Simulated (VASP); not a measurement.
# Hf2Zr (Fd-3m) in VASP: single point with PBEsol

Aim: the single point of Hf2Zr with PBEsol.

Everything below comes from runs of VASP 6.6.1. Logs are shortened: lines on timing, memory, paths and dates and some standing lists are left out, and cuts for length are marked.

## (1) The cell of the first run

It takes space group Fd-3m (No. 227, cubic). Conventional cell: a = 8.104 Å, b = 8.104 Å, c = 8.104 Å, α = 90.00°, β = 90.00°, γ = 90.00°. Within 4.4 Å of Zr (site symmetry -43m) lie 12 Hf at 3.36 Å and 4 Zr at 3.51 Å. Within 3.8 Å of Hf (site symmetry -3m) lie 6 Hf at 2.87 Å and 6 Zr at 3.36 Å.

## (2) Single point, PBEsol

INCAR

```
  PREC = Accurate
  ENCUT = 520
  EDIFF = 1E-6
  ISMEAR = 0
  SIGMA = 0.1
  LREAL = False
  LASPH = True
  NELM = 100
  ALGO = Fast
  ISIF = 2
  LWAVE = False
  LCHARG = False
  GGA = PS
  NBANDS = 41
```

KPOINTS

```
regular mesh
0
Gamma
  8 8 8
```

POSCAR

```
Hf2Zr
1.0
    0.0000000000      4.0518532263      4.0518532263
    4.0518532263      0.0000000000      4.0518532263
    4.0518532263      4.0518532263      0.0000000000
Zr Hf
2 4
Direct
    0.5000000000      0.5000000000      0.5000000000
    0.7500000000      0.7500000000      0.7500000000
    0.1250000000      0.1250000000      0.1250000000
    0.6250000000      0.1250000000      0.1250000000
    0.1250000000      0.1250000000      0.6250000000
    0.1250000000      0.6250000000      0.1250000000
```

Potentials or basis: VASP PAW PBE potentials, release 64 (Zr_sv, Hf_pv).

The run is started by

```bash
$ cat potpaw_PBE.64/Zr_sv/POTCAR potpaw_PBE.64/Hf_pv/POTCAR > POTCAR
$ mpirun -np 1 vasp_std > vasp.out
```

OUTCAR:

```text
PREC = Accurate
   ENCUT = 520
   EDIFF = 1E-6
   ISMEAR = 0
   LREAL = False
   LASPH = True
   NELM = 100
   ISIF = 2
   GGA = PS

 ion  position               nearest neighbor table
   1  0.500  0.500  0.500-   3 3.36   5 3.36   6 3.36   3 3.36   4 3.36   5 3.36   3 3.36   4 3.36
                             6 3.36   4 3.36   5 3.36   6 3.36   2 3.51   2 3.51   2 3.51   2 3.51
   2  0.750  0.750  0.750-   4 3.36   5 3.36   6 3.36   3 3.36   4 3.36   6 3.36   3 3.36   4 3.36
                             5 3.36   3 3.36   5 3.36   6 3.36   1 3.51   1 3.51   1 3.51   1 3.51
   3  0.125  0.125  0.125-   4 2.87   5 2.87   6 2.87   5 2.87   6 2.87   4 2.87   1 3.36   2 3.36
                             1 3.36   2 3.36   1 3.36   2 3.36
   4  0.625  0.125  0.125-   3 2.87   5 2.87   6 2.87   3 2.87   5 2.87   6 2.87   2 3.36   1 3.36
                             1 3.36   2 3.36   2 3.36   1 3.36
   5  0.125  0.125  0.625-   3 2.87   3 2.87   4 2.87   6 2.87   6 2.87   4 2.87   1 3.36   2 3.36
                             1 3.36   2 3.36   1 3.36   2 3.36
   6  0.125  0.625  0.125-   3 2.87   5 2.87   3 2.87   4 2.87   5 2.87   4 2.87   2 3.36   1 3.36
                             2 3.36   2 3.36   1 3.36   1 3.36

  LATTYP: Found a face centered cubic cell.
 ALAT       =     8.1037064526

  Lattice vectors:

 A1 = (   0.0000000000,   4.0518532263,   4.0518532263)
 A2 = (   4.0518532263,   0.0000000000,   4.0518532263)
 A3 = (   4.0518532263,   4.0518532263,   0.0000000000)

Analysis of symmetry for initial positions (statically):
=====================================================================
 Subroutine PRICEL returns:
 Original cell was already a primitive cell.

 Routine SETGRP: Setting up the symmetry group for a
 face centered cubic supercell.

 Subroutine GETGRP returns: Found 48 space group operations
 (whereof 24 operations were pure point group operations)
 out of a pool of 48 trial point group operations.

The static configuration has the point symmetry T_d .
 The point group associated with its full space group is O_h .

Analysis of symmetry for dynamics (positions and initial velocities):
=====================================================================
 Subroutine PRICEL returns:
 Original cell was already a primitive cell.

 Routine SETGRP: Setting up the symmetry group for a
 face centered cubic supercell.

 Subroutine GETGRP returns: Found 48 space group operations
 (whereof 24 operations were pure point group operations)
 out of a pool of 48 trial point group operations.

The dynamic configuration has the point symmetry T_d .
 The point group associated with its full space group is O_h .

 Subroutine INISYM returns: Found 48 space group operations
 (whereof 24 operations are pure point group operations),
 and found     1 'primitive' translations

----------------------------------------------------------------------------------------

                                     Primitive cell

  volume of cell :     133.0427

  direct lattice vectors                    reciprocal lattice vectors
     0.000000000  4.051853226  4.051853226    -0.123400324  0.123400324  0.123400324
     4.051853226  0.000000000  4.051853226     0.123400324 -0.123400324  0.123400324
     4.051853226  4.051853226  0.000000000     0.123400324  0.123400324 -0.123400324

  length of vectors
     5.730185785  5.730185785  5.730185785     0.213735630  0.213735630  0.213735630

  position of ions in fractional coordinates (direct lattice)
     0.500000000  0.500000000  0.500000000
     0.750000000  0.750000000  0.750000000
     0.125000000  0.125000000  0.125000000
     0.625000000  0.125000000  0.125000000
     0.125000000  0.125000000  0.625000000
     0.125000000  0.625000000  0.125000000

  ion indices of the primitive-cell ions
   primitive index   ion index
                 1           1
                 2           2
                 3           3
                 4           4
                 5           5
                 6           6

----------------------------------------------------------------------------------------

 KPOINTS: regular mesh

Automatic generation of k-mesh.
 Grid dimensions read from file:
 generate k-points for:    8    8    8

 Generating k-lattice:

  Cartesian coordinates                     Fractional coordinates (reciprocal lattice)
    -0.015425040  0.015425040  0.015425040     0.125000000  0.000000000  0.000000000
     0.015425040 -0.015425040  0.015425040     0.000000000  0.125000000  0.000000000
     0.015425040  0.015425040 -0.015425040     0.000000000  0.000000000  0.125000000

  Length of vectors
     0.026716954  0.026716954  0.026716954

  Shift w.r.t. Gamma in fractional coordinates (k-lattice)
     0.000000000  0.000000000  0.000000000

 Subroutine IBZKPT returns following result:
 ===========================================

 Found     29 irreducible k-points:

 Following reciprocal coordinates:
            Coordinates               Weight
  0.000000  0.000000  0.000000      1.000000
  0.125000  0.000000  0.000000      8.000000
  0.250000  0.000000  0.000000      8.000000
  0.375000  0.000000  0.000000      8.000000
  0.500000  0.000000  0.000000      4.000000
  0.125000  0.125000  0.000000      6.000000
[... 16 lines left out ...]
  0.500000  0.250000  0.125000     48.000000
 -0.375000  0.250000  0.125000     24.000000
 [... further k-points ...]
   k-points           NKPTS =     29   k-points in BZ     NKDIM =     29   number of bands    NBANDS=     41
   number of dos      NEDOS =    301   number of ions     NIONS =      6
   total plane-waves  NPLWV = 110592
   dimension x,y,z NGX =    48 NGY =   48 NGZ =   48
   dimension x,y,z NGXF=    96 NGYF=   96 NGZF=   96
   ions per type =               2   4
   NGX,Y,Z   is equivalent  to a cutoff of  13.93, 13.93, 13.93 a.u.
   NGXF,Y,Z  is equivalent  to a cutoff of  27.85, 27.85, 27.85 a.u.
 SYSTEM =  unknown system
   PREC   = accura    normal or accurate (medium, high low for compatibility)
   ISTART =      0    job   : 0-new  1-cont  2-samecut
   ICHARG =      2    charge: 1-file 2-atom 10-const
   ISPIN  =      1    spin polarized calculation?
   LNONCOLLINEAR =      F non collinear calculations
   LSORBIT =      F    spin-orbit coupling
   LASPH  =      T    aspherical Exc in radial PAW
   ENCUT  =  520.0 eV  38.22 Ry    6.18 a.u.  10.65 10.65 10.65*2*pi/ulx,y,z
   NELM   =    100;   NELMIN=  2; NELMDL= -5     # of ELM steps
   EDIFF  = 0.1E-05   stopping-criterion for ELM
   LREAL  =      F    real-space projection
   EDIFFG = 0.1E-04   stopping-criterion for IOM
   NSW    =      0    number of steps for IOM
   IBRION =     -1    ionic relax: 0-MD 1-quasi-New 2-CG
   NFREE  =      0    steps in history (QN), initial steepest desc. (CG)
   ISIF   =      2    stress and relaxation
   ISYM   =      2    0-nonsym 1-usesym 2-fastsym
   POTIM  = 0.5000    time-step for ionic-motion
   TEBEG  =    0.0;   TEEND  =   0.0 temperature during run
   PSTRESS=    0.0 pullay stress
   NELECT =      64.0000    total number of electrons
   NUPDOWN=      -1.0000    fix difference up-down
   EMIN   =  10.00;   EMAX   =-10.00  energy-range for DOS
   EFERMI =   0.00;   METHOD = LEGACY
   ISMEAR =     0;   SIGMA  =   0.10  broadening in eV -4-tet -1-fermi 0-gaus
   EFERMI_NEDOS =   21; number of points for ismear=-14 and -15
   IALGO  =     68    algorithm
   IMIX   =      4    mixing-type and parameters
     AMIX     =   0.40;   BMIX     =  1.00
     AMIX_MAG =   1.60;   BMIX_MAG =  1.00
  volume/ion in A,a.u.               =      22.17       149.64
  Fermi-wavevector in a.u.,A,eV,Ry     =   1.282737  2.424022 22.387236  1.645415
  Thomas-Fermi vector in A             =   2.415031
   LORBIT       =      0    0 simple, 1 ext, 2 COOP (PROOUT), +10 PAW based schemes
   GGA     = PS    functional components
   LHFCALC =     F    Hartree Fock is set to
   AEXX    =    0.0000 exact exchange contribution
   IVDW    =     0    specifies the selected vdW correction
   LEPSILON=     F    determine dielectric tensor
   LRPA    =     F    only Hartree local field effects (RPA)
 non-spin polarized calculation
 RMM-DIIS sequential band-by-band and
 Gauss-broadening in eV      SIGMA  =   0.10
  energy-cutoff  :      520.00
  volume of cell :      133.04
 maximum number of plane-waves:      3647
 NGX is ok and might be reduce to    48
   NGX = 21   NGY = 21   NGZ = 21

 number of electron      64.0000000 magnetization

 Free energy of the ion-electron system (eV)
  ---------------------------------------------------
  ext. energy  EPLUGINS =         0.00000000
  ---------------------------------------------------
  free energy    TOTEN  =       -58.24621859 eV

  energy without entropy =      -58.15933160  energy(sigma->0) =      -58.20277509

 E-fermi :   5.8642     XC(G=0): -11.3922

 val. band max:        5.8615299581   @ k =   0.2500   0.2500   0.0000
 cond. band min:       5.8680133726   @ k =  -0.3750   0.1250   0.0000
 fundamental gap:      0.0064834145
 Fermi energy:         5.8641801436

 k-point     1 :       0.0000    0.0000    0.0000
  band No.  band energies     occupation
      1     -42.4753      2.00000
      2     -42.4454      2.00000
      3     -25.1526      2.00000
      4     -24.3789      2.00000
      5     -24.3789      2.00000
      6     -24.3789      2.00000
[... 33 lines left out ...]
     40       8.4912      0.00000
     41       8.8670      0.00000

 k-point     2 :       0.1250    0.0000    0.0000
  band No.  band energies     occupation
      1     -42.4745      2.00000
      2     -42.4462      2.00000
      3     -25.1150      2.00000
      4     -24.3682      2.00000
      5     -24.3609      2.00000
      6     -24.3609      2.00000
[... 957 lines left out ...]
     40       8.2156      0.00000
     41       8.9034      0.00000

 k-point    24 :      -0.3750    0.2500    0.1250
  band No.  band energies     occupation
      1     -42.4658      2.00000
      2     -42.4551      2.00000
      3     -24.7571      2.00000
      4     -24.3162      2.00000
      5     -24.1878      2.00000
      6     -24.1567      2.00000
[... 33 lines left out ...]
     40       8.3707      0.00000
     41       8.7920      0.00000

 [... further k-points ...]

------------------------ aborting loop because EDIFF is reached ----------------------------------------

  FORCE on cell =-STRESS in cart. coord.  units (eV):
  Direction    XX          YY          ZZ          XY          YZ          ZX
  --------------------------------------------------------------------------------------
  -------------------------------------------------------------------------------------
  Total       -0.1110826     -0.1110826     -0.1110826      0.0000000     -0.0000000     -0.0000000
  in kB       -1.3377206     -1.3377206     -1.3377206      0.0000000     -0.0000000     -0.0000000
  external PRESSURE =      -1.3377206 kB  Pullay stress =       0.0000000 kB

 VOLUME and BASIS-vectors are now :
 -----------------------------------------------------------------------------
  energy-cutoff  :      520.00
  volume of cell :      133.04
      direct lattice vectors                 reciprocal lattice vectors
     0.000000000  4.051853226  4.051853226    -0.123400324  0.123400324  0.123400324
     4.051853226  0.000000000  4.051853226     0.123400324 -0.123400324  0.123400324
     4.051853226  4.051853226  0.000000000     0.123400324  0.123400324 -0.123400324

 POSITION                                       TOTAL-FORCE (eV/Angst)
 -----------------------------------------------------------------------------------
      4.05185      4.05185      4.05185        -0.000000     -0.000000     -0.000000
      6.07778      6.07778      6.07778         0.000000      0.000000      0.000000
      1.01296      1.01296      1.01296        -0.000000      0.000000     -0.000000
      1.01296      3.03889      3.03889        -0.000000      0.000000     -0.000000
      3.03889      3.03889      1.01296        -0.000000      0.000000     -0.000000
      3.03889      1.01296      3.03889        -0.000000      0.000000     -0.000000
 -----------------------------------------------------------------------------------
    total drift:                               -0.000000     -0.000000      0.000000

  FREE ENERGIE OF THE ION-ELECTRON SYSTEM (eV)
  ---------------------------------------------------
  free  energy   TOTEN  =       -58.2462185902 eV

  energy  without entropy=      -58.1593315990  energy(sigma->0) =      -58.20277509
```

Wall time 17 min (1 thread of Intel Xeon 8259CL, shared host); peak memory 0.4 GiB.

What came out:

- Free energy: -58.2462 eV
- Pressure: -0.1 GPa
- Band gap on the k mesh: zero (bands 32 and 33 overlap by 0.27 eV)

Caveat: the PAW data sets were made with another functional, which shifts forces and pressure a little; spin-orbit coupling is left out, which moves the levels of the heavy elements.
